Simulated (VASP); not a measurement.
# Ta4Cd3GaO14 (a cell with a defect) in VASP: electric field gradients with PBE

Aim: the electric field gradients of Ta4Cd3GaO14 (a cell with a defect) with PBE.

Everything below comes from runs of VASP 6.6.1. Logs are shortened: lines on timing, memory, paths and dates and some standing lists are left out, and cuts for length are marked.

## 1. The crystal as given

The cell holds a defect, 22 atoms: a = 7.340 Å, b = 7.340 Å, c = 7.340 Å, α = 60.00°, β = 60.00°, γ = 60.00°.

## 2. Electric field gradients, PBE

Contents of INCAR:

```
SYSTEM = Ta4Cd3GaO14
PREC = Accurate
ENCUT = 520
EDIFF = 1E-8
ISMEAR = -1
SIGMA = 0.01
LREAL = Auto
LASPH = .TRUE.
NELM = 100
ALGO = Fast
ISIF = 2
LWAVE = .FALSE.
LCHARG = .FALSE.
GGA = PE
LEFG = .TRUE.
NELECT = 176.0
NBANDS = 106
```

Contents of KPOINTS:

```
Automatic mesh
0
G
  3 3 3
  0 0 0
```

Contents of POSCAR:

```
Ta4Cd3GaO14
1.0
    0.0000000000      5.1900000000      5.1900000000
    5.1900000000      0.0000000000      5.1900000000
    5.1900000000      5.1900000000      0.0000000000
Ta Ga Cd O
4 1 3 14
Direct
    0.1250000000      0.1250000000      0.1250000000
    0.6250000000      0.1250000000      0.1250000000
    0.1250000000      0.1250000000      0.6250000000
    0.1250000000      0.6250000000      0.1250000000
    0.6250000000      0.6250000000      0.6250000000
    0.1250000000      0.6250000000      0.6250000000
    0.6250000000      0.6250000000      0.1250000000
    0.6250000000      0.1250000000      0.6250000000
    0.5000000000      0.5000000000      0.5000000000
    0.7500000000      0.7500000000      0.7500000000
    0.8000000000      0.2000000000      0.2000000000
    0.4500000000      0.0500000000      0.4500000000
    0.2000000000      0.8000000000      0.8000000000
    0.0500000000      0.4500000000      0.0500000000
    0.2000000000      0.8000000000      0.2000000000
    0.4500000000      0.4500000000      0.0500000000
    0.8000000000      0.2000000000      0.8000000000
    0.0500000000      0.0500000000      0.4500000000
    0.4500000000      0.0500000000      0.0500000000
    0.2000000000      0.2000000000      0.8000000000
    0.0500000000      0.4500000000      0.4500000000
    0.8000000000      0.8000000000      0.2000000000
```

Potentials or basis: VASP PAW PBE potentials, release 64 (Ta_pv, Ga_d, Cd, O).

Launch:

```bash
> cat potpaw_PBE.64/Ta_pv/POTCAR potpaw_PBE.64/Ga_d/POTCAR potpaw_PBE.64/Cd/POTCAR potpaw_PBE.64/O/POTCAR > POTCAR
> mpirun -np 1 vasp_std > vasp.out
```

OUTCAR:

```text
SYSTEM = Ta4Cd3GaO14
   PREC = Accurate
   ENCUT = 520
   EDIFF = 1E-8
   ISMEAR = -1
   LREAL = Auto
   LASPH = .TRUE.
   NELM = 100
   ISIF = 2
   GGA = PE
   NELECT = 176.0

 ion  position               nearest neighbor table
   1  0.125  0.125  0.125-  11 1.99  14 1.99  15 1.99  18 1.99  19 1.99  20 1.99   6 3.67   8 3.67
                             6 3.67   7 3.67   7 3.67   8 3.67
   2  0.625  0.125  0.125-  11 1.99  12 1.99  16 1.99  17 1.99  19 1.99  22 1.99   7 3.67   8 3.67
                             8 3.67   7 3.67
   3  0.125  0.125  0.625-  12 1.99  13 1.99  17 1.99  18 1.99  20 1.99  21 1.99   6 3.67   8 3.67
                             6 3.67   8 3.67
   4  0.125  0.625  0.125-  13 1.99  14 1.99  15 1.99  16 1.99  21 1.99  22 1.99   6 3.67   7 3.67
                             6 3.67   7 3.67
   5  0.625  0.625  0.625-   9 2.25  10 2.25
   6  0.125  0.625  0.625-   9 2.25  10 2.25  13 2.58  14 2.58  15 2.58  18 2.58  20 2.58  21 2.58
                             3 3.67   4 3.67   1 3.67   4 3.67   7 3.67   1 3.67   3 3.67   8 3.67
   7  0.625  0.625  0.125-   9 2.25  10 2.25  11 2.58  14 2.58  15 2.58  16 2.58  19 2.58  22 2.58
                             2 3.67   4 3.67   6 3.67   8 3.67   1 3.67   2 3.67   8 3.67   1 3.67
   8  0.625  0.125  0.625-   9 2.25  10 2.25  11 2.58  12 2.58  17 2.58  18 2.58  19 2.58  20 2.58
                             2 3.67   3 3.67   1 3.67   2 3.67   7 3.67   6 3.67   7 3.67   1 3.67
   9  0.500  0.500  0.500-   5 2.25   6 2.25   7 2.25   8 2.25
  10  0.750  0.750  0.750-   5 2.25   6 2.25   7 2.25   8 2.25
  11  0.800  0.200  0.200-   1 1.99   2 1.99   7 2.58   8 2.58
  12  0.450  0.050  0.450-   2 1.99   3 1.99   8 2.58
  13  0.200  0.800  0.800-   3 1.99   4 1.99   6 2.58
  14  0.050  0.450  0.050-   1 1.99   4 1.99   6 2.58   7 2.58
  15  0.200  0.800  0.200-   1 1.99   4 1.99   6 2.58   7 2.58
  16  0.450  0.450  0.050-   2 1.99   4 1.99   7 2.58
  17  0.800  0.200  0.800-   2 1.99   3 1.99   8 2.58
  18  0.050  0.050  0.450-   1 1.99   3 1.99   6 2.58   8 2.58
  19  0.450  0.050  0.050-   1 1.99   2 1.99   7 2.58   8 2.58
  20  0.200  0.200  0.800-   1 1.99   3 1.99   6 2.58   8 2.58
  21  0.050  0.450  0.450-   3 1.99   4 1.99   6 2.58
  22  0.800  0.800  0.200-   2 1.99   4 1.99   7 2.58

  LATTYP: Found a face centered cubic cell.
 ALAT       =    10.3800000000

  Lattice vectors:

 A1 = (   0.0000000000,   5.1900000000,   5.1900000000)
 A2 = (   5.1900000000,   0.0000000000,   5.1900000000)
 A3 = (   5.1900000000,   5.1900000000,   0.0000000000)

Analysis of symmetry for initial positions (statically):
=====================================================================
 Subroutine PRICEL returns:
 Original cell was already a primitive cell.

 Routine SETGRP: Setting up the symmetry group for a
 face centered cubic supercell.

 Subroutine GETGRP returns: Found 12 space group operations
 (whereof  6 operations were pure point group operations)
 out of a pool of 48 trial point group operations.

The static configuration has the point symmetry C_3v.
 The point group associated with its full space group is D_3d.

Analysis of symmetry for dynamics (positions and initial velocities):
=====================================================================
 Subroutine PRICEL returns:
 Original cell was already a primitive cell.

 Routine SETGRP: Setting up the symmetry group for a
 face centered cubic supercell.

 Subroutine GETGRP returns: Found 12 space group operations
 (whereof  6 operations were pure point group operations)
 out of a pool of 48 trial point group operations.

The dynamic configuration has the point symmetry C_3v.
 The point group associated with its full space group is D_3d.

 Subroutine INISYM returns: Found 12 space group operations
 (whereof  6 operations are pure point group operations),
 and found     1 'primitive' translations

----------------------------------------------------------------------------------------

                                     Primitive cell

  volume of cell :     279.5967

  direct lattice vectors                    reciprocal lattice vectors
     0.000000000  5.190000000  5.190000000    -0.096339114  0.096339114  0.096339114
[... 120 lines left out ...]
   EMIN   =  10.00;   EMAX   =-10.00  energy-range for DOS
   EFERMI =   0.00;   METHOD = LEGACY
   ISMEAR =    -1;   SIGMA  =   0.01  broadening in eV -4-tet -1-fermi 0-gaus
   EFERMI_NEDOS =   21; number of points for ismear=-14 and -15
   IALGO  =     68    algorithm
   IMIX   =      4    mixing-type and parameters
     AMIX     =   0.40;   BMIX     =  1.00
     AMIX_MAG =   1.60;   BMIX_MAG =  1.00
  volume/ion in A,a.u.               =      12.71        85.76
  Fermi-wavevector in a.u.,A,eV,Ry     =   1.403035  2.651351 26.783149  1.968506
  Thomas-Fermi vector in A             =   2.525737
   LORBIT       =      0    0 simple, 1 ext, 2 COOP (PROOUT), +10 PAW based schemes
   GGA     = PE    functional components
   LHFCALC =     F    Hartree Fock is set to
   AEXX    =    0.0000 exact exchange contribution
   IVDW    =     0    specifies the selected vdW correction
   LEPSILON=     F    determine dielectric tensor
   LRPA    =     F    only Hartree local field effects (RPA)
 non-spin polarized calculation
 RMM-DIIS sequential band-by-band and
  energy-cutoff  :      520.00
  volume of cell :      279.60
 maximum number of plane-waves:      7631
 NGX is ok and might be reduce to    54
   NGX = 27   NGY = 27   NGZ = 27

 number of electron     176.0000010 magnetization

 Free energy of the ion-electron system (eV)
  ---------------------------------------------------
  ext. energy  EPLUGINS =         0.00000000
  ---------------------------------------------------
  free energy    TOTEN  =      -173.30904942 eV

  energy without entropy =     -173.30904942  energy(sigma->0) =     -173.30904942

 E-fermi :   1.8333     XC(G=0): -10.9695

 val. band max:        1.5454505498   @ k =   0.3333   0.3333  -0.3333
 cond. band min:       2.4479793720   @ k =   0.0000   0.0000   0.0000
 fundamental gap:      0.9025288221
 Fermi energy:         1.8333237463

 k-point     1 :       0.0000    0.0000    0.0000
  band No.  band energies     occupation
      1     -32.5136      2.00000
      2     -32.4394      2.00000
      3     -32.4394      2.00000
      4     -32.3805      2.00000
      5     -32.3506      2.00000
      6     -32.3506      2.00000
[... 607 lines left out ...]
     99       6.7845      0.00000
    100       6.9975      0.00000
 [bands above 100 left out]

------------------------ aborting loop because EDIFF is reached ----------------------------------------

  FORCE on cell =-STRESS in cart. coord.  units (eV):
  Direction    XX          YY          ZZ          XY          YZ          ZX
  --------------------------------------------------------------------------------------
  -------------------------------------------------------------------------------------
  Total       -8.3952615     -8.3952615     -8.3952615     -2.9897731     -2.9897731     -2.9897731
  in kB      -48.1074951    -48.1074951    -48.1074951    -17.1323423    -17.1323423    -17.1323423
  external PRESSURE =     -48.1074951 kB  Pullay stress =       0.0000000 kB

 VOLUME and BASIS-vectors are now :
 -----------------------------------------------------------------------------
  energy-cutoff  :      520.00
  volume of cell :      279.60
      direct lattice vectors                 reciprocal lattice vectors
     0.000000000  5.190000000  5.190000000    -0.096339114  0.096339114  0.096339114
     5.190000000  0.000000000  5.190000000     0.096339114 -0.096339114  0.096339114
     5.190000000  5.190000000  0.000000000     0.096339114  0.096339114 -0.096339114

 POSITION                                       TOTAL-FORCE (eV/Angst)
 -----------------------------------------------------------------------------------
      1.29750      1.29750      1.29750        -0.000000     -0.000000     -0.000000
      1.29750      3.89250      3.89250        -0.000000     -0.000000     -0.000000
      3.89250      3.89250      1.29750        -0.000000     -0.000000     -0.000000
      3.89250      1.29750      3.89250        -0.000000     -0.000000     -0.000000
      6.48750      6.48750      6.48750        -0.000000     -0.000000     -0.000000
      6.48750      3.89250      3.89250        -0.000000     -0.000000     -0.000000
[... 14 lines left out ...]
      4.67100      2.59500      2.59500        -0.320002     -0.260686     -0.260686
      5.19000      5.19000      8.30400         0.260686      0.260686      0.320002
 -----------------------------------------------------------------------------------
    total drift:                                0.000000      0.000000     -0.000000

  FREE ENERGIE OF THE ION-ELECTRON SYSTEM (eV)
  ---------------------------------------------------
  free  energy   TOTEN  =      -173.3090494224 eV

  energy  without entropy=     -173.3090494224  energy(sigma->0) =     -173.30904942

 Electric field gradients (V/A^2)
---------------------------------------------------------------------
 ion       V_xx      V_yy      V_zz      V_xy      V_xz      V_yz
---------------------------------------------------------------------
   1      -0.000     0.000    -0.000    86.567    86.567    86.567
   2      12.375    -6.187    -6.187   -92.452   -92.452    74.507
   3      -6.187    -6.187    12.375    74.507   -92.452   -92.452
   4      -6.187    12.375    -6.187   -92.452    74.507   -92.452
   5      -0.000    -0.000     0.000   -38.224   -38.224   -38.224
   6       9.624    -4.812    -4.812    59.303    59.303   -58.163
[... 14 lines left out ...]
  21      14.507    -7.253    -7.253    -9.711    -9.711     1.845
  22      -7.253    -7.253    14.507     1.845    -9.711    -9.711
---------------------------------------------------------------------

 Electric field gradients after diagonalization (V/A^2)
 (convention: |V_zz| > |V_xx| > |V_yy|)
----------------------------------------------------------------------
 ion       V_xx      V_yy      V_zz     asymmetry (V_yy - V_xx)/ V_zz
----------------------------------------------------------------------
   1     -86.567   -86.567   173.135       0.000
   2     -93.358   -80.694   174.053       0.073
   3     -93.358   -80.694   174.053       0.073
   4     -93.358   -80.694   174.053       0.073
   5      38.224    38.224   -76.449       0.000
   6      64.710    53.351  -118.061       0.096
[... 14 lines left out ...]
  21     -12.415    -9.099    21.513       0.154
  22     -12.415    -9.099    21.513       0.154
----------------------------------------------------------------------

           NMR quadrupolar parameters

 Cq : quadrupolar parameter    Cq=e*Q*V_zz/h
 eta: asymmetry parameters     (V_yy - V_xx)/ V_zz
 Q  : nuclear electric quadrupole moment in mb (millibarn)
----------------------------------------------------------------------
 ion       Cq(MHz)       eta       Q (mb)
----------------------------------------------------------------------
   1       0.419       0.000       1.000
   2       0.421       0.073       1.000
   3       0.421       0.073       1.000
   4       0.421       0.073       1.000
   5      -0.185       0.000       1.000
   6      -0.285       0.096       1.000
[... 14 lines left out ...]
  21       0.052       0.154       1.000
  22       0.052       0.154       1.000
----------------------------------------------------------------------
```

It took 13 min on 1 thread of Intel Xeon 6975P-C (Granite Rapids), shared host; peak memory 0.5 GiB.

Results:

```yaml
Free_energy: -173.3090 eV
Largest_force: 2.185 eV/Å
Band_gap_on_the_k_mesh: 0.90 eV, indirect (least direct gap 1.17 eV)
```

Forces on the atoms (eV/Å):
```
Ta   0.000  0.000  0.000
Ta   0.000  0.000  0.000
Ta   0.000  0.000  0.000
Ta   0.000  0.000  0.000
Ga   0.000  0.000  0.000
Cd   0.000  0.000  0.000
Cd   0.000  0.000  0.000
Cd   0.000  0.000  0.000
O    1.261  1.261  1.261
O   -1.261 -1.261 -1.261
O   -0.728 -0.108 -0.108
O   -0.261 -0.320 -0.261
O    0.320  0.261  0.261
O    0.108  0.728  0.108
O   -0.108 -0.728 -0.108
O   -0.261 -0.261 -0.320
O    0.261  0.320  0.261
O    0.108  0.108  0.728
O    0.728  0.108  0.108
O   -0.108 -0.108 -0.728
O   -0.320 -0.261 -0.261
O    0.261  0.261  0.320
```

Electric field gradients, principal values (V/Å²):
| atom | Vxx | Vyy | Vzz |
| --- | --- | --- | --- |
| 1 Ta | -86.567 | -86.567 | 173.135 |
| 2 Ta | -80.694 | -93.358 | 174.053 |
| 3 Ta | -80.694 | -93.358 | 174.053 |
| 4 Ta | -80.694 | -93.358 | 174.053 |
| 5 Ga | 38.224 | 38.224 | -76.449 |
| 6 Cd | 53.351 | 64.710 | -118.061 |
| 7 Cd | 53.351 | 64.710 | -118.061 |
| 8 Cd | 53.351 | 64.710 | -118.061 |
| 9 O | -47.669 | -47.669 | 95.337 |
| 10 O | -47.669 | -47.669 | 95.337 |
| 11 O | -3.858 | -10.154 | 14.012 |
| 12 O | -9.099 | -12.415 | 21.513 |
| 13 O | -9.099 | -12.415 | 21.513 |
| 14 O | -3.858 | -10.154 | 14.012 |
| 15 O | -3.858 | -10.154 | 14.012 |
| 16 O | -9.099 | -12.415 | 21.513 |
| 17 O | -9.099 | -12.415 | 21.513 |
| 18 O | -3.858 | -10.154 | 14.012 |
| 19 O | -3.858 | -10.154 | 14.012 |
| 20 O | -3.858 | -10.154 | 14.012 |
| 21 O | -9.099 | -12.415 | 21.513 |
| 22 O | -9.099 | -12.415 | 21.513 |

Caveat: the cell carries a net charge on a neutralising background, which shifts energy and pressure; the cell is charged against a uniform background, so pressure and absolute levels hang on convention; spin-orbit coupling is left out, which moves the levels of the heavy elements.
